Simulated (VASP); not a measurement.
# HgPd (P4/mmm) in VASP: further runs

Runs on HgPd. Level: r2SCAN. Tasks: single point.

Everything below comes from runs of VASP 6.6.1. Logs are shortened: lines on timing, memory, paths and dates and some standing lists are left out, and cuts for length are marked.

### 1 The cell of the first run

It takes space group P4/mmm (No. 123, tetragonal). Conventional cell: a = 2.916 Å, b = 2.916 Å, c = 3.619 Å, α = 90.00°, β = 90.00°, γ = 90.00°. Within 3.7 Å of Hg (site symmetry 4/mmm) lie 8 Pd at 2.74 Å and 6 Hg at 2.92 to 3.62 Å. Pd (site symmetry 4/mmm) has 8 Hg at 2.74 Å and 6 Pd at 2.92 to 3.62 Å within 3.7 Å.

### 2 Single point, r2SCAN (15.38 Å³/atom)

Contents of POSCAR:

```
HgPd
1.0
    2.9156364110      0.0000000000      0.0000000000
    0.0000000000      2.9156364110      0.0000000000
    0.0000000000      0.0000000000      3.6193330705
Hg Pd
1 1
Direct
    0.0000000000      0.0000000000      0.0000000000
    0.5000000000      0.5000000000      0.5000000000
```

Contents of INCAR.step1:

```
SYSTEM = HgPd
PREC = Accurate
ENCUT = 520
ISMEAR = 0
SIGMA = 0.1
LREAL = .False.
LASPH = .True.
NELM = 80
NBANDS = 18
GGA = PE
ALGO = Normal
EDIFF = 1E-4
LWAVE = .True.
LCHARG = .False.
```

Contents of INCAR.step2:

```
SYSTEM = HgPd
PREC = Accurate
ENCUT = 520
EDIFF = 1E-6
ISMEAR = 0
SIGMA = 0.1
LREAL = .False.
LASPH = .True.
NELM = 80
ALGO = Normal
ISIF = 2
LWAVE = .False.
LCHARG = .False.
METAGGA = R2SCAN
LMIXTAU = .True.
NBANDS = 18
ISTART = 1
```

Contents of KPOINTS:

```
regular mesh
0
Gamma
  14 14 12
  0 0 0
```

Potentials or basis: VASP PAW PBE potentials, release 64 (Hg, Pd).

Command:

```console
cat potpaw_PBE.64/Hg/POTCAR potpaw_PBE.64/Pd/POTCAR > POTCAR
cp INCAR.step1 INCAR
mpirun -np 1 vasp_std > vasp.out
cp INCAR.step2 INCAR
mpirun -np 1 vasp_std > vasp.out
```

OUTCAR:

```text
SYSTEM = HgPd
   PREC = Accurate
   ENCUT = 520
   EDIFF = 1E-6
   ISMEAR = 0
   LREAL = .False.
   LASPH = .True.
   NELM = 80
   ISIF = 2
   METAGGA = R2SCAN
   ISTART = 1

 ion  position               nearest neighbor table
   1  0.000  0.000  0.000-   2 2.74   2 2.74   2 2.74   2 2.74   2 2.74   2 2.74   2 2.74   2 2.74

   2  0.500  0.500  0.500-   1 2.74   1 2.74   1 2.74   1 2.74   1 2.74   1 2.74   1 2.74   1 2.74

  LATTYP: Found a simple tetragonal cell.
 ALAT       =     2.9156364110
 C/A-ratio  =     1.2413526792

  Lattice vectors:

 A1 = (   2.9156364110,   0.0000000000,   0.0000000000)
 A2 = (   0.0000000000,   2.9156364110,   0.0000000000)
 A3 = (   0.0000000000,   0.0000000000,   3.6193330705)

Analysis of symmetry for initial positions (statically):
=====================================================================
 Subroutine PRICEL returns:
 Original cell was already a primitive cell.

 Routine SETGRP: Setting up the symmetry group for a
 simple tetragonal supercell.

 Subroutine GETGRP returns: Found 16 space group operations
 (whereof 16 operations were pure point group operations)
 out of a pool of 16 trial point group operations.

The static configuration has the point symmetry D_4h.

Analysis of symmetry for dynamics (positions and initial velocities):
=====================================================================
 Subroutine PRICEL returns:
 Original cell was already a primitive cell.

 Routine SETGRP: Setting up the symmetry group for a
 simple tetragonal supercell.

 Subroutine GETGRP returns: Found 16 space group operations
 (whereof 16 operations were pure point group operations)
 out of a pool of 16 trial point group operations.

The dynamic configuration has the point symmetry D_4h.

 Subroutine INISYM returns: Found 16 space group operations
 (whereof 16 operations are pure point group operations),
 and found     1 'primitive' translations

----------------------------------------------------------------------------------------

                                     Primitive cell

  volume of cell :      30.7677

  direct lattice vectors                    reciprocal lattice vectors
     2.915636411  0.000000000  0.000000000     0.342978293  0.000000000  0.000000000
     0.000000000  2.915636411  0.000000000     0.000000000  0.342978293  0.000000000
     0.000000000  0.000000000  3.619333071     0.000000000  0.000000000  0.276293997

  length of vectors
     2.915636411  2.915636411  3.619333071     0.342978293  0.342978293  0.276293997

  position of ions in fractional coordinates (direct lattice)
     0.000000000  0.000000000  0.000000000
     0.500000000  0.500000000  0.500000000

  ion indices of the primitive-cell ions
   primitive index   ion index
                 1           1
                 2           2

----------------------------------------------------------------------------------------

 KPOINTS: regular mesh

Automatic generation of k-mesh.
 Grid dimensions read from file:
 generate k-points for:   14   14   12

 Generating k-lattice:

  Cartesian coordinates                     Fractional coordinates (reciprocal lattice)
     0.024498450  0.000000000  0.000000000     0.071428571  0.000000000  0.000000000
     0.000000000  0.024498450  0.000000000     0.000000000  0.071428571  0.000000000
     0.000000000  0.000000000  0.023024500     0.000000000  0.000000000  0.083333333

  Length of vectors
     0.024498450  0.024498450  0.023024500

  Shift w.r.t. Gamma in fractional coordinates (k-lattice)
     0.000000000  0.000000000  0.000000000

 Subroutine IBZKPT returns following result:
 ===========================================

 Found    252 irreducible k-points:

 Following reciprocal coordinates:
            Coordinates               Weight
  0.000000  0.000000  0.000000      1.000000
  0.071429  0.000000  0.000000      4.000000
  0.142857  0.000000  0.000000      4.000000
  0.214286  0.000000  0.000000      4.000000
  0.285714  0.000000  0.000000      4.000000
  0.357143  0.000000  0.000000      4.000000
[... 16 lines left out ...]
  0.285714  0.214286  0.000000      8.000000
  0.357143  0.214286  0.000000      8.000000
 [... further k-points ...]
   k-points           NKPTS =    252   k-points in BZ     NKDIM =    252   number of bands    NBANDS=     18
   number of dos      NEDOS =    301   number of ions     NIONS =      2
   total plane-waves  NPLWV =  16128
   dimension x,y,z NGX =    24 NGY =   24 NGZ =   28
   dimension x,y,z NGXF=    48 NGYF=   48 NGZF=   56
   ions per type =               1   1
   NGX,Y,Z   is equivalent  to a cutoff of  13.68, 13.68, 12.86 a.u.
   NGXF,Y,Z  is equivalent  to a cutoff of  27.37, 27.37, 25.72 a.u.
 SYSTEM =  HgPd
   PREC   = accura    normal or accurate (medium, high low for compatibility)
   ISTART =      1    job   : 0-new  1-cont  2-samecut
   ICHARG =      0    charge: 1-file 2-atom 10-const
   ISPIN  =      1    spin polarized calculation?
   LNONCOLLINEAR =      F non collinear calculations
   LSORBIT =      F    spin-orbit coupling
   LASPH  =      T    aspherical Exc in radial PAW
   ENCUT  =  520.0 eV  38.22 Ry    6.18 a.u.   5.42  5.42  6.73*2*pi/ulx,y,z
   NELM   =     80;   NELMIN=  2; NELMDL=  0     # of ELM steps
   EDIFF  = 0.1E-05   stopping-criterion for ELM
   LREAL  =      F    real-space projection
   EDIFFG = 0.1E-04   stopping-criterion for IOM
   NSW    =      0    number of steps for IOM
   IBRION =     -1    ionic relax: 0-MD 1-quasi-New 2-CG
   NFREE  =      0    steps in history (QN), initial steepest desc. (CG)
   ISIF   =      2    stress and relaxation
   ISYM   =      2    0-nonsym 1-usesym 2-fastsym
   POTIM  = 0.5000    time-step for ionic-motion
   TEBEG  =    0.0;   TEEND  =   0.0 temperature during run
   PSTRESS=    0.0 pullay stress
   NELECT =      22.0000    total number of electrons
   NUPDOWN=      -1.0000    fix difference up-down
   EMIN   =  10.00;   EMAX   =-10.00  energy-range for DOS
   EFERMI =   0.00;   METHOD = LEGACY
   ISMEAR =     0;   SIGMA  =   0.10  broadening in eV -4-tet -1-fermi 0-gaus
   EFERMI_NEDOS =   21; number of points for ismear=-14 and -15
   IALGO  =     38    algorithm
   IMIX   =      4    mixing-type and parameters
     AMIX     =   0.40;   BMIX     =  1.00
     AMIX_MAG =   1.60;   BMIX_MAG =  1.00
  volume/ion in A,a.u.               =      15.38       103.82
  Fermi-wavevector in a.u.,A,eV,Ry     =   1.463920  2.766407 29.158119  2.143061
  Thomas-Fermi vector in A             =   2.579957
   LORBIT       =      0    0 simple, 1 ext, 2 COOP (PROOUT), +10 PAW based schemes
   METAGGA = R2SCAN    functional components
   LHFCALC =     F    Hartree Fock is set to
   AEXX    =    0.0000 exact exchange contribution
   IVDW    =     0    specifies the selected vdW correction
   LEPSILON=     F    determine dielectric tensor
   LRPA    =     F    only Hartree local field effects (RPA)
 non-spin polarized calculation
 Gauss-broadening in eV      SIGMA  =   0.10
  energy-cutoff  :      520.00
  volume of cell :       30.77
 maximum number of plane-waves:       846
 NGX is ok and might be reduce to    24
   NGX = 11   NGY = 11   NGZ = 13

 number of electron      22.0000005 magnetization

 Free energy of the ion-electron system (eV)
  ---------------------------------------------------
  ext. energy  EPLUGINS =         0.00000000
  ---------------------------------------------------
  free energy    TOTEN  =       -72.37810044 eV

  energy without entropy =      -72.37630790  energy(sigma->0) =      -72.37720417

 E-fermi :   8.2634     XC(G=0): -14.1128

 val. band max:        8.2505092996   @ k =   0.1429   0.1429   0.3333
 cond. band min:       8.3079412680   @ k =   0.5000   0.4286   0.0000
 fundamental gap:      0.0574319684
 Fermi energy:         8.2634153762

 k-point     1 :       0.0000    0.0000    0.0000
  band No.  band energies     occupation
      1      -2.7774      2.00000
      2      -1.5879      2.00000
      3      -1.2104      2.00000
      4       0.4135      2.00000
      5       0.4135      2.00000
      6       1.0641      2.00000
[... 10 lines left out ...]
     17      25.1832      0.00000
     18      26.5617      0.00000

 k-point     2 :       0.0714    0.0000    0.0000
  band No.  band energies     occupation
      1      -2.6573      2.00000
      2      -1.5278      2.00000
      3      -1.1633      2.00000
      4       0.3714      2.00000
      5       0.4341      2.00000
      6       1.0243      2.00000
[... 10 lines left out ...]
     17      25.5710      0.00000
     18      26.8804      0.00000

 k-point     3 :       0.1429    0.0000    0.0000
  band No.  band energies     occupation
      1      -2.3237      2.00000
      2      -1.3417      2.00000
      3      -1.0201      2.00000
      4       0.2549      2.00000
      5       0.4926      2.00000
      6       0.9142      2.00000
[... 10 lines left out ...]
     17      25.7341      0.00000
     18      26.4394      0.00000

 k-point     4 :       0.2143    0.0000    0.0000
  band No.  band energies     occupation
      1      -1.8870      2.00000
      2      -1.0013      2.00000
      3      -0.7562      2.00000
      4       0.0904      2.00000
      5       0.5800      2.00000
      6       0.7588      2.00000
[... 10 lines left out ...]
     17      25.2532      0.00000
     18      25.5718      0.00000

 k-point     5 :       0.2857    0.0000    0.0000
  band No.  band energies     occupation
      1      -1.5292      2.00000
      2      -0.6382      2.00000
      3      -0.1534      2.00000
      4      -0.0872      2.00000
      5       0.5913      2.00000
      6       0.6814      2.00000
[... 10 lines left out ...]
     17      24.6972      0.00000
     18      25.3479      0.00000

 k-point     6 :       0.3571    0.0000    0.0000
  band No.  band energies     occupation
      1      -1.2970      2.00000
      2      -0.3704      2.00000
      3      -0.2429      2.00000
      4       0.4444      2.00000
      5       0.7771      2.00000
      6       0.8145      2.00000
[... 10 lines left out ...]
     17      23.4107      0.00000
     18      25.1780      0.00000

 k-point     7 :       0.4286    0.0000    0.0000
  band No.  band energies     occupation
      1      -1.1598      2.00000
      2      -0.3484      2.00000
      3      -0.1849      2.00000
      4       0.3449      2.00000
      5       0.8461      2.00000
      6       1.8861      2.00000
[... 10 lines left out ...]
     17      23.9761      0.00000
     18      25.1465      0.00000

 k-point     8 :       0.5000    0.0000    0.0000
  band No.  band energies     occupation
      1      -1.1133      2.00000
      2      -0.3855      2.00000
      3      -0.1174      2.00000
      4       0.3098      2.00000
      5       0.8713      2.00000
      6       2.5141      2.00000
[... 10 lines left out ...]
     17      25.2689      0.00000
     18      25.3024      0.00000
[... 229 lines left out ...]
     17      23.5469      0.00000
     18      24.2592      0.00000

 k-point    20 :       0.4286    0.1429    0.0000
  band No.  band energies     occupation
      1      -0.6854      2.00000
      2      -0.4629      2.00000
      3      -0.2943      2.00000
      4      -0.1985      2.00000
      5       0.3779      2.00000
      6       2.5172      2.00000
[... 10 lines left out ...]
     17      21.9265      0.00000
     18      23.0397      0.00000

 k-point    21 :       0.5000    0.1429    0.0000
  band No.  band energies     occupation
      1      -0.6185      2.00000
      2      -0.5016      2.00000
      3      -0.2920      2.00000
      4      -0.2075      2.00000
      5       0.3721      2.00000
      6       3.2991      2.00000
[... 10 lines left out ...]
     17      21.2153      0.00000
     18      22.3452      0.00000

 k-point    22 :       0.2143    0.2143    0.0000
  band No.  band energies     occupation
      1      -0.9652      2.00000
      2      -0.6254      2.00000
      3      -0.5504      2.00000
      4      -0.1451      2.00000
      5       0.2837      2.00000
      6       0.6114      2.00000
[... 10 lines left out ...]
     17      25.2839      0.00000
     18      26.5662      0.00000

 k-point    23 :       0.2857    0.2143    0.0000
  band No.  band energies     occupation
      1      -0.7558      2.00000
      2      -0.5297      2.00000
      3      -0.3102      2.00000
      4      -0.2134      2.00000
      5       0.1525      2.00000
      6       0.9618      2.00000
[... 10 lines left out ...]
     17      24.0846      0.00000
     18      25.1198      0.00000

 k-point    24 :       0.3571    0.2143    0.0000
  band No.  band energies     occupation
      1      -0.7127      2.00000
      2      -0.4691      2.00000
      3      -0.4418      2.00000
      4      -0.0734      2.00000
      5       0.0495      2.00000
      6       1.8572      2.00000
[... 10 lines left out ...]
     17      22.7340      0.00000
     18      23.5380      0.00000

 [... further k-points ...]
[... 5 lines left out ...]
  --------------------------------------------------------------------------------------
  -------------------------------------------------------------------------------------
  Total        5.1108599      5.1108599      5.1744244      0.0000000     -0.0000000      0.0000000
  in kB      266.1394629    266.1394629    269.4494806      0.0000000     -0.0000000      0.0000000
  external PRESSURE =     267.2428022 kB  Pullay stress =       0.0000000 kB

 VOLUME and BASIS-vectors are now :
 -----------------------------------------------------------------------------
  energy-cutoff  :      520.00
  volume of cell :       30.77
      direct lattice vectors                 reciprocal lattice vectors
     2.915636411  0.000000000  0.000000000     0.342978293  0.000000000  0.000000000
     0.000000000  2.915636411  0.000000000     0.000000000  0.342978293  0.000000000
     0.000000000  0.000000000  3.619333071     0.000000000  0.000000000  0.276293997

 POSITION                                       TOTAL-FORCE (eV/Angst)
 -----------------------------------------------------------------------------------
      0.00000      0.00000      0.00000         0.000000      0.000000      0.000000
      1.45782      1.45782      1.80967         0.000000      0.000000      0.000000
 -----------------------------------------------------------------------------------
    total drift:                                0.000000      0.000000     -0.000000

  FREE ENERGIE OF THE ION-ELECTRON SYSTEM (eV)
  ---------------------------------------------------
  free  energy   TOTEN  =       -72.3781004358 eV

  energy  without entropy=      -72.3763078969  energy(sigma->0) =      -72.37720417
```

It took 3.7 min on 1 thread of AMD EPYC 9R45 (Zen 5), shared host; peak memory 0.24 GiB.

Results:

* Free energy: -72.3781 eV
* Pressure: 26.7 GPa
* Band gap on the k mesh: zero (bands 11 and 12 overlap by 4.58 eV)

Caveat: the cell stands under pressure; the PAW data sets were made with another functional, which shifts forces and pressure a little; spin-orbit coupling is left out, which moves the levels of the heavy elements.

(Continued in part 2 of 2.)

The gap in the log of VASP goes by the Fermi energy; the results here count the filled bands.